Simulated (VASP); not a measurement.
# Ca4BiI7 (a cell with a defect) in VASP: single point with PBE

Aim: the single point of Ca4BiI7 (a cell with a defect) with PBE.

All numbers are computed with VASP 6.6.1; they aren't measurements. Logs are shortened: lines on timing, memory, paths and dates and some standing lists are left out, and cuts for length are marked.

### 1 The cell of the first run

The cell holds a defect, 12 atoms: a = 9.080 Å, b = 9.080 Å, c = 24.000 Å, α = 90.00°, β = 90.00°, γ = 120.00°.

### 2 Single point, PBE, collinear spin

Input file INCAR:

```
SYSTEM = Ca4BiI7
ALGO     = Normal         ! electronic algorithm
EDIFF    = 1E-7           ! SCF threshold, eV
ENCUT    = 520            ! plane-wave cutoff, eV
GGA      = PE             ! functional
ISIF     = 2              ! what is computed and relaxed
ISMEAR   = -1             ! smearing method
ISPIN    = 2              ! spin polarisation
KPAR     = 2            
LASPH    = .True.         ! aspherical terms in the spheres
LCHARG   = .False.        ! write CHGCAR
LORBIT   = 11             ! projections on sites
LREAL    = .False.        ! projectors in reciprocal space
LWAVE    = .False.        ! write WAVECAR
MAGMOM   = 0.03 0.03 0 0.03 0 0.02 0 0 0.02 0 0.02 0.42 ! initial moments
NBANDS   = 68             ! bands
NCORE    = 2            
NELECT   = 105.0        
NELM     = 150            ! most SCF steps
NUPDOWN  = 1.0            ! fixed moment
PREC     = Accurate       ! precision mode
SIGMA    = 0.01           ! smearing width, eV
```

Input file KPOINTS:

```
k-points
0
Gamma
  3 3 1
  0 0 0
```

Input file POSCAR:

```
Ca4BiI7
1.0
    9.0802600900      0.0000000000      0.0000000000
   -4.5401300500      7.8637359100      0.0000000000
    0.0000000000      0.0000000000     24.0000000000
Ca I Bi
4 7 1
Direct
    0.1762362996      0.3524537622      0.4964337086
    0.1751829452      0.8243183851      0.4966248403
    0.6669991788      0.3339455462      0.5004691243
    0.6493850576      0.8244353747      0.4966533747
    0.0006028580      0.0009968922      0.5681745634
    0.3391198722      0.1698635600      0.4261330439
   -0.0040362093      0.4974746691      0.5768576787
    0.5025338621      0.0050462869      0.5766033527
    0.8308313741      0.1699128040      0.4261307825
    0.5015485442      0.4974301137      0.5768639489
    0.8309771870      0.6617862414      0.4258443453
    0.3341352803      0.6679863143      0.4109790766
```

Potentials or basis: VASP PAW PBE potentials, release 64 (Ca_sv, I, Bi_d).

The run is started by

```bash
$ cat potpaw_PBE.64/Ca_sv/POTCAR potpaw_PBE.64/I/POTCAR potpaw_PBE.64/Bi_d/POTCAR > POTCAR
$ mpirun -np 4 vasp_std > vasp.out
```

OUTCAR:

```text
SYSTEM = Ca4BiI7
   EDIFF = 1E-7
   ENCUT = 520
   GGA = PE
   ISIF = 2
   ISMEAR = -1
   ISPIN = 2
   LASPH = .True.
   LORBIT = 11
   LREAL = .False.
   NELECT = 105.0
   NELM = 150
   NUPDOWN = 1.0
   PREC = Accurate

 ion  position               nearest neighbor table
   1  0.176  0.352  0.496-   9 3.20   6 3.20   7 3.21  10 3.21  12 3.22   5 3.26
   2  0.175  0.824  0.497-  11 3.20   6 3.20   7 3.21   8 3.21  12 3.22   5 3.25
   3  0.667  0.334  0.500-   9 3.14   6 3.14  11 3.14   8 3.17  10 3.17   7 3.17
   4  0.649  0.824  0.497-  11 3.20   9 3.20   8 3.22  10 3.22  12 3.22   5 3.25
   5  0.001  0.001  0.568-   4 3.25   2 3.25   1 3.26
   6  0.339  0.170  0.426-   3 3.14   1 3.20   2 3.20
   7  0.996  0.497  0.577-   3 3.17   1 3.21   2 3.21
   8  0.503  0.005  0.577-   3 3.17   2 3.21   4 3.22
   9  0.831  0.170  0.426-   3 3.14   1 3.20   4 3.20
  10  0.502  0.497  0.577-   3 3.17   1 3.21   4 3.22
  11  0.831  0.662  0.426-   3 3.14   2 3.20   4 3.20
  12  0.334  0.668  0.411-   1 3.22   2 3.22   4 3.22

  LATTYP: Found a hexagonal cell.
 ALAT       =     9.0802600900
 C/A-ratio  =     2.6430960966

  Lattice vectors:

 A1 = (   9.0802600900,   0.0000000000,   0.0000000000)
 A2 = (  -4.5401300500,   7.8637359100,   0.0000000000)
 A3 = (   0.0000000000,   0.0000000000,  24.0000000000)

Analysis of symmetry for initial positions (statically):
=====================================================================
 Subroutine PRICEL returns:
 Original cell was already a primitive cell.

 Routine SETGRP: Setting up the symmetry group for a
 hexagonal supercell.

 Subroutine GETGRP returns: Found  1 space group operations
 (whereof  1 operations were pure point group operations)
 out of a pool of 24 trial point group operations.

The static configuration has the point symmetry C_1 .

Analysis of symmetry for dynamics (positions and initial velocities):
=====================================================================
 Subroutine PRICEL returns:
 Original cell was already a primitive cell.

 Routine SETGRP: Setting up the symmetry group for a
 hexagonal supercell.

 Subroutine GETGRP returns: Found  1 space group operations
 (whereof  1 operations were pure point group operations)
 out of a pool of 24 trial point group operations.

The dynamic configuration has the point symmetry C_1 .

Analysis of structural, dynamic, and magnetic symmetry:
=====================================================================
 Subroutine PRICEL returns:
 Original cell was already a primitive cell.

 Routine SETGRP: Setting up the symmetry group for a
 hexagonal supercell.

 Subroutine GETGRP returns: Found  1 space group operations
 (whereof  1 operations were pure point group operations)
 out of a pool of 24 trial point group operations.

The overall configuration has the point symmetry C_1 .

 Subroutine INISYM returns: Found  1 space group operations
 (whereof  1 operations are pure point group operations),
 and found     1 'primitive' translations

----------------------------------------------------------------------------------------

                                     Primitive cell

  volume of cell :    1713.7144

  direct lattice vectors                    reciprocal lattice vectors
     9.080260090  0.000000000  0.000000000     0.110129004  0.063583010  0.000000000
    -4.540130050  7.863735910  0.000000000     0.000000000  0.127166020  0.000000000
     0.000000000  0.000000000 24.000000000     0.000000000  0.000000000  0.041666667

  length of vectors
     9.080260090  9.080260092 24.000000000     0.127166020  0.127166020  0.041666667

  position of ions in fractional coordinates (direct lattice)
     0.176236300  0.352453762  0.496433709
     0.175182945  0.824318385  0.496624840
     0.666999179  0.333945546  0.500469124
     0.649385058  0.824435375  0.496653375
[... 65 lines left out ...]
 SYSTEM =  Ca4BiI7
   PREC   = accura    normal or accurate (medium, high low for compatibility)
   ISTART =      0    job   : 0-new  1-cont  2-samecut
   ICHARG =      2    charge: 1-file 2-atom 10-const
   ISPIN  =      2    spin polarized calculation?
   LNONCOLLINEAR =      F non collinear calculations
   LSORBIT =      F    spin-orbit coupling
   LASPH  =      T    aspherical Exc in radial PAW
   ENCUT  =  520.0 eV  38.22 Ry    6.18 a.u.  16.88 16.88 44.62*2*pi/ulx,y,z
   NELM   =    150;   NELMIN=  2; NELMDL= -5     # of ELM steps
   EDIFF  = 0.1E-06   stopping-criterion for ELM
   LREAL  =      F    real-space projection
   EDIFFG = 0.1E-05   stopping-criterion for IOM
   NSW    =      0    number of steps for IOM
   IBRION =     -1    ionic relax: 0-MD 1-quasi-New 2-CG
   NFREE  =      0    steps in history (QN), initial steepest desc. (CG)
   ISIF   =      2    stress and relaxation
   ISYM   =      2    0-nonsym 1-usesym 2-fastsym
   POTIM  = 0.5000    time-step for ionic-motion
   TEBEG  =    0.0;   TEEND  =   0.0 temperature during run
   PSTRESS=    0.0 pullay stress
   NELECT =     105.0000    total number of electrons
   NUPDOWN=       1.0000    fix difference up-down
   EMIN   =  10.00;   EMAX   =-10.00  energy-range for DOS
   EFERMI =   0.00;   METHOD = LEGACY
   ISMEAR =    -1;   SIGMA  =   0.01  broadening in eV -4-tet -1-fermi 0-gaus
   EFERMI_NEDOS =   21; number of points for ismear=-14 and -15
   IALGO  =     38    algorithm
   IMIX   =      4    mixing-type and parameters
     AMIX     =   0.40;   BMIX     =  1.00
     AMIX_MAG =   1.60;   BMIX_MAG =  1.00
  volume/ion in A,a.u.               =     142.81       963.73
  Fermi-wavevector in a.u.,A,eV,Ry     =   0.645394  1.219618  5.667286  0.416534
  Thomas-Fermi vector in A             =   1.713036
   LORBIT       =     11    0 simple, 1 ext, 2 COOP (PROOUT), +10 PAW based schemes
   GGA     = PE    functional components
   LHFCALC =     F    Hartree Fock is set to
   AEXX    =    0.0000 exact exchange contribution
   IVDW    =     0    specifies the selected vdW correction
   LEPSILON=     F    determine dielectric tensor
   LRPA    =     F    only Hartree local field effects (RPA)
 spin polarized calculation
  energy-cutoff  :      520.00
  volume of cell :     1713.71
 maximum number of plane-waves:     46239
 NGX is ok and might be reduce to    70
   NGX = 33   NGY = 33   NGZ = 89

 number of electron     105.0000002 magnetization       0.9999766

 Free energy of the ion-electron system (eV)
  ---------------------------------------------------
  ext. energy  EPLUGINS =         0.00000000
  ---------------------------------------------------
  free energy    TOTEN  =       -39.52029313 eV

  energy without entropy =      -39.51845413  energy(sigma->0) =      -39.51937363

 E-fermi :  -0.2629     XC(G=0):  -2.8025

 val. band max:       -0.2637616649   @ k =   0.3333   0.3333   0.0000
 cond. band min:      -0.0640843979   @ k =   0.0000   0.3333   0.0000
 fundamental gap:      0.1996772670
 Fermi energy:        -0.2429638909

 spin component 1

 k-point     1 :       0.0000    0.0000    0.0000
  band No.  band energies     occupation
      1     -42.2758      1.00000
      2     -41.8850      1.00000
      3     -41.8840      1.00000
      4     -41.8805      1.00000
      5     -23.2871      1.00000
      6     -23.2867      1.00000
[... 324 lines left out ...]
     63       2.2369      0.00000
     64       2.2717      0.00000
 Fermi energy:        -0.2628724299

 spin component 2

 k-point     1 :       0.0000    0.0000    0.0000
  band No.  band energies     occupation
      1     -42.2757      1.00000
      2     -41.8700      1.00000
      3     -41.8690      1.00000
      4     -41.8647      1.00000
      5     -23.2867      1.00000
      6     -23.2863      1.00000
[... 324 lines left out ...]
     63       2.2966      0.00000
     64       2.3092      0.00000
 [bands above 64 left out]

------------------------ aborting loop because EDIFF is reached ----------------------------------------

  FORCE on cell =-STRESS in cart. coord.  units (eV):
  Direction    XX          YY          ZZ          XY          YZ          ZX
  --------------------------------------------------------------------------------------
  -------------------------------------------------------------------------------------
  Total        2.3655190      2.3091668      0.4467742      0.0017425      0.0255325      0.0011959
  in kB        2.2115593      2.1588747      0.4176959      0.0016291      0.0238707      0.0011181
  external PRESSURE =       1.5960433 kB  Pullay stress =       0.0000000 kB

 VOLUME and BASIS-vectors are now :
 -----------------------------------------------------------------------------
  energy-cutoff  :      520.00
  volume of cell :     1713.71
      direct lattice vectors                 reciprocal lattice vectors
     9.080260090  0.000000000  0.000000000     0.110129004  0.063583010  0.000000000
    -4.540130050  7.863735910  0.000000000     0.000000000  0.127166020  0.000000000
     0.000000000  0.000000000 24.000000000     0.000000000  0.000000000  0.041666667

 POSITION                                       TOTAL-FORCE (eV/Angst)
 -----------------------------------------------------------------------------------
      0.00009      2.77160     11.91441         0.000712      0.010265     -0.028917
     -2.15181      6.48222     11.91900         0.023756     -0.002939     -0.026797
      4.54037      2.62606     12.01126        -0.000226     -0.000282     -0.006292
      2.15354      6.48314     11.91968        -0.024221     -0.004362     -0.027291
      0.00095      0.00784     13.63619        -0.000365     -0.007990      0.018975
      2.30809      1.33576     10.22719        -0.011134     -0.007128     -0.015167
      6.78501      3.91201     13.84458        -0.014271      0.007907      0.035705
      4.54023      0.03968     13.83848         0.000675     -0.003533      0.039981
      6.77274      1.33615     10.22714         0.011260     -0.007632     -0.014977
      2.29579      3.91166     13.84473         0.014315      0.008903      0.035004
      4.54089      5.20411     10.22026        -0.000654      0.005080     -0.002060
      0.00129      5.25287      9.86350         0.000152      0.001712     -0.008164
 -----------------------------------------------------------------------------------
    total drift:                               -0.000019      0.000540     -0.000076

  FREE ENERGIE OF THE ION-ELECTRON SYSTEM (eV)
  ---------------------------------------------------
  free  energy   TOTEN  =       -39.5202931281 eV

  energy  without entropy=      -39.5184541336  energy(sigma->0) =      -39.51937363

 total charge

# of ion       s       p       d       tot
------------------------------------------
    1        2.035   5.841   0.219   8.095
    2        2.035   5.841   0.218   8.094
    3        2.030   5.846   0.211   8.087
    4        2.035   5.841   0.218   8.094
    5        1.498   2.838   0.005   4.341
    6        1.501   2.834   0.007   4.342
    7        1.498   2.842   0.006   4.346
    8        1.498   2.842   0.006   4.346
    9        1.501   2.834   0.007   4.342
   10        1.498   2.841   0.006   4.346
   11        1.501   2.833   0.007   4.342
   12        1.475   1.530   9.876  12.881
--------------------------------------------------
tot         20.106  44.763  10.787  75.656

 magnetization (x)

# of ion       s       p       d       tot
------------------------------------------
    1        0.002   0.003   0.014   0.019
    2        0.001   0.003   0.014   0.018
    3       -0.000  -0.000   0.000   0.000
    4        0.001   0.003   0.014   0.018
    5        0.000   0.003   0.000   0.003
    6        0.001   0.015   0.000   0.016
    7       -0.000   0.001  -0.000   0.001
    8       -0.000   0.001  -0.000   0.001
    9        0.001   0.015   0.000   0.015
   10       -0.000   0.001  -0.000   0.001
   11        0.001   0.014   0.000   0.015
   12       -0.000   0.352   0.001   0.353
--------------------------------------------------
tot          0.006   0.411   0.043   0.460
```

Wall time 23 min (4 MPI ranks of Intel Xeon 6975P-C (Granite Rapids), shared host); peak memory 1.6 GiB.

Results:

```
Free energy                                           : -39.5203 eV
Largest force                                         : 0.040 eV/Å
Net moment                                            : 1.00 μB per cell
Site moments                                          : Ca +0.02, +0.00 (each value once); I +0.00, +0.02, +0.01 (each value once); Bi +0.35 μB
Valence electrons inside the program's atomic spheres : Ca 8.10, 8.09 (each value once); I 4.34, 4.35 (each value once); Bi 12.88
```

Forces on the atoms (eV/Å):
```
Ca   0.001  0.010 -0.029
Ca   0.024 -0.003 -0.027
Ca   0.000  0.000 -0.006
Ca  -0.024 -0.004 -0.027
I    0.000 -0.008  0.019
I   -0.011 -0.007 -0.015
I   -0.014  0.008  0.036
I    0.001 -0.004  0.040
I    0.011 -0.008 -0.015
I    0.014  0.009  0.035
I   -0.001  0.005 -0.002
Bi   0.000  0.002 -0.008
```

Caveat: the cell carries a net charge on a neutralising background, which shifts energy and pressure; the cell is charged against a uniform background, so pressure and absolute levels hang on convention; spin-orbit coupling is left out, which moves the levels of the heavy elements; the total moment is fixed, so each spin has its own Fermi level and the state may be an excited one.
